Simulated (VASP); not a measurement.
# CrAgSe2 (R3m) in VASP: single point with PBEsol

Aim: the single point of CrAgSe2 with PBEsol.

Everything below comes from runs of VASP 6.6.1. Logs are shortened: lines on timing, memory, paths and dates and some standing lists are left out, and cuts for length are marked.

**1. The cell of the first run**

Symmetry: R3m, No. 160, trigonal system. Conventional cell: a = 3.682 Å, b = 3.682 Å, c = 21.230 Å, α = 90.00°, β = 90.00°, γ = 120.00°. Within 3.2 Å of Cr (site symmetry 3m) lie 6 Se at 2.46 to 2.59 Å and 1 Ag at 3.14 Å. Ag (site symmetry 3m) has 4 Se at 2.46 to 2.85 Å and 1 Cr at 3.14 Å within 3.3 Å. Se (site symmetry 3m) has 1 Ag at 2.46 Å and 3 Cr at 2.59 Å within 3.3 Å. Se (site symmetry 3m) has 3 Cr at 2.46 Å and 3 Ag at 2.85 Å within 3.2 Å.

**2. Single point, PBEsol, collinear spin, antiferromagnetic start**

The input, INCAR:

```
PREC = Accurate
ENCUT = 520
EDIFF = 1E-6
ISMEAR = 0
SIGMA = 0.05
LREAL = False
LASPH = True
NELM = 150
ALGO = Normal
ISIF = 2
LWAVE = False
LCHARG = False
ISPIN = 2
MAGMOM = 3 -3 0 0 0 0 0 0
LORBIT = 11
LMAXMIX = 4
GGA = PS
NBANDS = 49
KPAR = 4
```

The input, KPOINTS:

```
Automatic mesh
0
Gamma
  4 6 6
```

The input, POSCAR:

```
CrAgSe2
1.0
    3.6820000000      2.1258036912     14.1533333334
   -1.8410000000      1.0629018456      7.0766666667
    0.0000000000     -2.1258036912      7.0766666667
Cr Ag Se
2 2 4
Direct
    0.0000000000      0.0000000000      0.0000000000
    0.5000000000      0.0000000000      0.0000000000
    0.0740000000      0.1480000000      0.1480000000
    0.5740000000      0.1480000000      0.1480000000
    0.1320000000      0.2640000000      0.2640000000
    0.3625000000      0.7250000000      0.7250000000
    0.6320000000      0.2640000000      0.2640000000
    0.8625000000      0.7250000000      0.7250000000
```

Potentials or basis: VASP PAW PBE potentials, release 64 (Cr_pv, Ag, Se).

Run with:

```
$ cat potpaw_PBE.64/Cr_pv/POTCAR potpaw_PBE.64/Ag/POTCAR potpaw_PBE.64/Se/POTCAR > POTCAR
$ mpirun -np 4 vasp_std > vasp.out
```

OUTCAR:

```text
PREC = Accurate
   ENCUT = 520
   EDIFF = 1E-6
   ISMEAR = 0
   LREAL = False
   LASPH = True
   NELM = 150
   ISIF = 2
   ISPIN = 2
   LORBIT = 11
   GGA = PS

 ion  position               nearest neighbor table
   1  0.000  0.000  0.000-   6 2.46   8 2.46   8 2.46   5 2.59   7 2.59   5 2.59   3 3.14
   2  0.500  0.000  0.000-   8 2.46   6 2.46   6 2.46   7 2.59   5 2.59   7 2.59   4 3.14
   3  0.074  0.148  0.148-   5 2.46   8 2.85   6 2.85   8 2.85   1 3.14
   4  0.574  0.148  0.148-   7 2.46   6 2.85   8 2.85   6 2.85   2 3.14
   5  0.132  0.264  0.264-   3 2.46   1 2.59   2 2.59   1 2.59
   6  0.362  0.725  0.725-   1 2.46   2 2.46   2 2.46   3 2.85   4 2.85   4 2.85
   7  0.632  0.264  0.264-   4 2.46   2 2.59   1 2.59   2 2.59
   8  0.862  0.725  0.725-   2 2.46   1 2.46   1 2.46   4 2.85   3 2.85   3 2.85

  LATTYP: Found a base centered monoclinic cell.
 ALAT       =    14.3120887986
 B/A-ratio  =     0.2572650332
 C/A-ratio  =     0.4455961085
 COS(beta)  =    -0.1485320362

  Lattice vectors:

 A1 = (  -1.8410000000,   1.0629018456,   7.0766666667)
 A2 = (   0.0000000000,  -2.1258036912,   7.0766666667)
 A3 = (   5.5230000000,   3.1887055368,   0.0000000000)

Analysis of symmetry for initial positions (statically):
=====================================================================
 Subroutine PRICEL returns following result:

  LATTYP: Found a trigonal (rhomboedric) cell.
 ALAT       =     7.3890630289
 COS(alpha) =     0.8758465391
[... 12 lines left out ...]
 Subroutine GETGRP returns: Found  2 space group operations
 (whereof  2 operations were pure point group operations)
 out of a pool of  4 trial point group operations.

The static configuration has the point symmetry C_1h.

Analysis of symmetry for dynamics (positions and initial velocities):
=====================================================================
 Subroutine PRICEL returns following result:

  LATTYP: Found a trigonal (rhomboedric) cell.
 ALAT       =     7.3890630289
 COS(alpha) =     0.8758465391
[... 12 lines left out ...]
 Subroutine GETGRP returns: Found  2 space group operations
 (whereof  2 operations were pure point group operations)
 out of a pool of  4 trial point group operations.

The dynamic configuration has the point symmetry C_1h.

Analysis of structural, dynamic, and magnetic symmetry:
=====================================================================
 Subroutine PRICEL returns following result:

  LATTYP: Found a trigonal (rhomboedric) cell.
 ALAT       =     7.3890630289
 COS(alpha) =     0.8758465391
[... 12 lines left out ...]
 Subroutine GETGRP returns: Found  2 space group operations
 (whereof  2 operations were pure point group operations)
 out of a pool of  4 trial point group operations.

The overall configuration has the point symmetry C_1h.

 Subroutine INISYM returns: Found  2 space group operations
 (whereof  2 operations are pure point group operations),
 and found     2 'primitive' translations

----------------------------------------------------------------------------------------

                                     Primitive cell

  volume of cell :      83.0858

  direct lattice vectors                    reciprocal lattice vectors
     1.841000000  1.062901846  7.076666667     0.271591526  0.156803441  0.047103156
    -1.841000000  1.062901846  7.076666667    -0.271591526  0.156803441  0.047103156
     0.000000000 -2.125803691  7.076666667     0.000000000 -0.313606882  0.047103156

  length of vectors
     7.389063029  7.389063029  7.389063029     0.317124555  0.317124555  0.317124555

  position of ions in fractional coordinates (direct lattice)
     0.000000000  0.000000000  0.000000000
     0.148000000  0.148000000  0.148000000
     0.264000000  0.264000000  0.264000000
     0.725000000  0.725000000  0.725000000

  ion indices of the primitive-cell ions
   primitive index   ion index
                 1           1
                 2           3
                 3           5
                 4           8

----------------------------------------------------------------------------------------

 KPOINTS: Automatic mesh

Automatic generation of k-mesh.
 Grid dimensions read from file:
 generate k-points for:    4    6    6

 Generating k-lattice:
[... 51 lines left out ...]
   NGXF,Y,Z  is equivalent  to a cutoff of  25.20, 25.20, 25.20 a.u.
 SYSTEM =  unknown system
   PREC   = accura    normal or accurate (medium, high low for compatibility)
   ISTART =      0    job   : 0-new  1-cont  2-samecut
   ICHARG =      2    charge: 1-file 2-atom 10-const
   ISPIN  =      2    spin polarized calculation?
   LNONCOLLINEAR =      F non collinear calculations
   LSORBIT =      F    spin-orbit coupling
   LASPH  =      T    aspherical Exc in radial PAW
   ENCUT  =  520.0 eV  38.22 Ry    6.18 a.u.  27.48 13.74 13.74*2*pi/ulx,y,z
   NELM   =    150;   NELMIN=  2; NELMDL= -5     # of ELM steps
   EDIFF  = 0.1E-05   stopping-criterion for ELM
   LREAL  =      F    real-space projection
   EDIFFG = 0.1E-04   stopping-criterion for IOM
   NSW    =      0    number of steps for IOM
   IBRION =     -1    ionic relax: 0-MD 1-quasi-New 2-CG
   NFREE  =      0    steps in history (QN), initial steepest desc. (CG)
   ISIF   =      2    stress and relaxation
   ISYM   =      2    0-nonsym 1-usesym 2-fastsym
   POTIM  = 0.5000    time-step for ionic-motion
   TEBEG  =    0.0;   TEEND  =   0.0 temperature during run
   PSTRESS=    0.0 pullay stress
   NELECT =      70.0000    total number of electrons
   NUPDOWN=      -1.0000    fix difference up-down
   EMIN   =  10.00;   EMAX   =-10.00  energy-range for DOS
   EFERMI =   0.00;   METHOD = LEGACY
   ISMEAR =     0;   SIGMA  =   0.05  broadening in eV -4-tet -1-fermi 0-gaus
   EFERMI_NEDOS =   21; number of points for ismear=-14 and -15
   IALGO  =     38    algorithm
   IMIX   =      4    mixing-type and parameters
     AMIX     =   0.40;   BMIX     =  1.00
     AMIX_MAG =   1.60;   BMIX_MAG =  1.00
  volume/ion in A,a.u.               =      20.77       140.17
  Fermi-wavevector in a.u.,A,eV,Ry     =   1.227218  2.319107 20.491259  1.506065
  Thomas-Fermi vector in A             =   2.362190
   LORBIT       =     11    0 simple, 1 ext, 2 COOP (PROOUT), +10 PAW based schemes
   GGA     = PS    functional components
   LHFCALC =     F    Hartree Fock is set to
   AEXX    =    0.0000 exact exchange contribution
   IVDW    =     0    specifies the selected vdW correction
   LEPSILON=     F    determine dielectric tensor
   LRPA    =     F    only Hartree local field effects (RPA)
 spin polarized calculation
 Gauss-broadening in eV      SIGMA  =   0.05
  energy-cutoff  :      520.00
  volume of cell :      166.17
 maximum number of plane-waves:      4493
 NGX is ok and might be reduce to   112
   NGX = 55   NGY = 27   NGZ = 27

 number of electron      69.9999994 magnetization       0.0000000

 number of electron      69.9999994 magnetization      -0.0000000

 Free energy of the ion-electron system (eV)
  ---------------------------------------------------
  ext. energy  EPLUGINS =         0.00000000
  ---------------------------------------------------
  free energy    TOTEN  =       -44.52389733 eV

  energy without entropy =      -44.52389733  energy(sigma->0) =      -44.52389733

 E-fermi :   5.2878     XC(G=0): -10.4598

 val. band max:        5.0781716264   @ k =   0.0000   0.0000   0.0000
 cond. band min:       5.5185840687   @ k =   0.2500   0.3333   0.3333
 fundamental gap:      0.4404124423
 Fermi energy:         5.2877714154

 spin component 1

 k-point     1 :       0.0000    0.0000    0.0000
  band No.  band energies     occupation
      1     -39.0143      1.00000
      2     -38.9875      1.00000
      3     -38.9647      1.00000
      4     -36.2291      1.00000
      5     -36.1950      1.00000
      6     -36.1774      1.00000
[... 1189 lines left out ...]
     46      10.0043      0.00000
     47      10.7973      0.00000

 [... further k-points ...]

 spin component 2

 k-point     1 :       0.0000    0.0000    0.0000
  band No.  band energies     occupation
      1     -39.0143      1.00000
      2     -38.9875      1.00000
      3     -38.9647      1.00000
      4     -36.2291      1.00000
      5     -36.1950      1.00000
      6     -36.1774      1.00000
[... 1189 lines left out ...]
     46      10.0043      0.00000
     47      10.7978      0.00000

 [... further k-points ...]

 [bands above 47 left out]

------------------------ aborting loop because EDIFF is reached ----------------------------------------

  FORCE on cell =-STRESS in cart. coord.  units (eV):
  Direction    XX          YY          ZZ          XY          YZ          ZX
  --------------------------------------------------------------------------------------
  -------------------------------------------------------------------------------------
  Total       -2.3477164     -1.8557746     -2.1420659     -0.4260340      0.0925737      0.1603377
  in kB      -22.6359785    -17.8928235    -20.6531583     -4.1076927      0.8925683      1.5459284
  external PRESSURE =     -20.3939868 kB  Pullay stress =       0.0000000 kB

 VOLUME and BASIS-vectors are now :
 -----------------------------------------------------------------------------
  energy-cutoff  :      520.00
  volume of cell :      166.17
      direct lattice vectors                 reciprocal lattice vectors
     3.682000000  2.125803691 14.153333333     0.135795763  0.078401720  0.023551578
    -1.841000000  1.062901846  7.076666667    -0.271591526  0.156803441  0.047103156
     0.000000000 -2.125803691  7.076666667     0.000000000 -0.313606882  0.047103156

 POSITION                                       TOTAL-FORCE (eV/Angst)
 -----------------------------------------------------------------------------------
      0.00000      0.00000      0.00000        -0.042133     -0.024325     -1.492943
      1.84100      1.06290      7.07667        -0.042133     -0.024325     -1.492943
     -0.00000     -0.00000      3.14204        -0.013349     -0.007707     -0.506593
      1.84100      1.06290     10.21871        -0.013349     -0.007707     -0.506593
     -0.00000     -0.00000      5.60472        -0.010489     -0.006056      0.969533
     -0.00000     -0.00000     15.39175         0.065971      0.038089      1.030003
      1.84100      1.06290     12.68139        -0.010489     -0.006056      0.969533
      1.84100      1.06290     22.46842         0.065971      0.038089      1.030003
 -----------------------------------------------------------------------------------
    total drift:                               -0.000047     -0.000027     -0.000955

  FREE ENERGIE OF THE ION-ELECTRON SYSTEM (eV)
  ---------------------------------------------------
  free  energy   TOTEN  =       -44.5238973268 eV

  energy  without entropy=      -44.5238973268  energy(sigma->0) =      -44.52389733

 total charge

# of ion       s       p       d       tot
------------------------------------------
    1        0.274   6.261   4.115  10.650
    2        0.274   6.261   4.115  10.650
    3        0.332   0.215   9.241   9.788
    4        0.332   0.215   9.241   9.788
    5        1.448   2.347   0.042   3.837
    6        1.447   2.392   0.053   3.891
    7        1.448   2.347   0.042   3.837
    8        1.447   2.392   0.053   3.891
--------------------------------------------------
tot          7.000  22.431  26.900  56.331

 magnetization (x)

# of ion       s       p       d       tot
------------------------------------------
    1        0.019   0.025   2.747   2.791
    2       -0.019  -0.025  -2.747  -2.791
    3       -0.002  -0.001   0.006   0.003
    4        0.002   0.001  -0.006  -0.003
    5       -0.001  -0.030   0.002  -0.029
    6        0.002   0.021  -0.005   0.019
    7        0.001   0.030  -0.002   0.029
    8       -0.002  -0.021   0.005  -0.019
--------------------------------------------------
tot          0.000   0.000   0.000   0.000
```

It took 23 min on 4 MPI ranks of Intel Xeon Platinum 8175M at 2.50GHz (Skylake/Cascade Lake), shared host; peak memory 1.4 GiB.

Results:

* Free energy: -44.5239 eV
* Pressure: -2.0 GPa
* Largest force: 1.494 eV/Å
* Band gap on the k mesh: 0.44 eV
* Net moment: 0.00 μB per cell
* Site moments: Cr +2.79, -2.79; Ag +0.00, -0.00; Se -0.03, +0.02, +0.03, -0.02 μB
* Valence electrons inside the program's atomic spheres: Cr 10.65; Ag 9.79; Se 3.84, 3.89

Forces on the atoms (eV/Å):
```
Cr  -0.042 -0.024 -1.493
Cr  -0.042 -0.024 -1.493
Ag  -0.013 -0.008 -0.507
Ag  -0.013 -0.008 -0.507
Se  -0.010 -0.006  0.970
Se   0.066  0.038  1.030
Se  -0.010 -0.006  0.970
Se   0.066  0.038  1.030
```

Stress tensor (GPa, compression positive):
```
-2.26 -0.41  0.15
-0.41 -1.79  0.09
 0.15  0.09 -2.07
```

Caveat: the PAW data sets were made with another functional, which shifts forces and pressure a little. A k mesh can miss the band edges.
